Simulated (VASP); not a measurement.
A run of VASP 6.6.1:

File INCAR:

```
SYSTEM = LiCuP
PREC = Accurate ; ENCUT = 520
EDIFF = 1E-7 ; ISMEAR = 0
SIGMA = 0.1 ; LREAL = .FALSE.
LASPH = .TRUE. ; NELM = 100
ALGO = Fast ; ISIF = 2
LWAVE = .FALSE. ; LCHARG = .FALSE.
GGA = PE ; NBANDS = 16
```

File KPOINTS:

```
Automatic mesh
0
G
  6 6 4
  0 0 0
```

Contents of POSCAR:

```
LiCuP
1.0
    3.8476347983      0.0000000000      0.0000000000
   -1.9238173992      3.3321494798      0.0000000000
    0.0000000000      0.0000000000      3.9305727265
Cu Li P
1 1 1
Direct
    0.0000000000      0.0000000000      0.0000000000
    0.3333333333      0.6666666667      0.5000000000
    0.6666666667      0.3333333333      0.5000000000
```

Potentials or basis: VASP PAW PBE potentials, release 64 (Cu, Li_sv, P).

Command:

```bash
$ cat potpaw_PBE.64/Cu/POTCAR potpaw_PBE.64/Li_sv/POTCAR potpaw_PBE.64/P/POTCAR > POTCAR
$ mpirun -np 1 vasp_std > vasp.out
```

Hardware: 1 thread of Intel(R) Xeon(R) Platinum 8559C (Emerald Rapids), on a shared host.

Question: How long does it take, and how much memory?

Answer: Run time: 23 s on 1 thread of Intel(R) Xeon(R) Platinum 8559C (Emerald Rapids) (shared host), peak memory 0.16 GiB. Counts: scf iterations 26, k points 21.
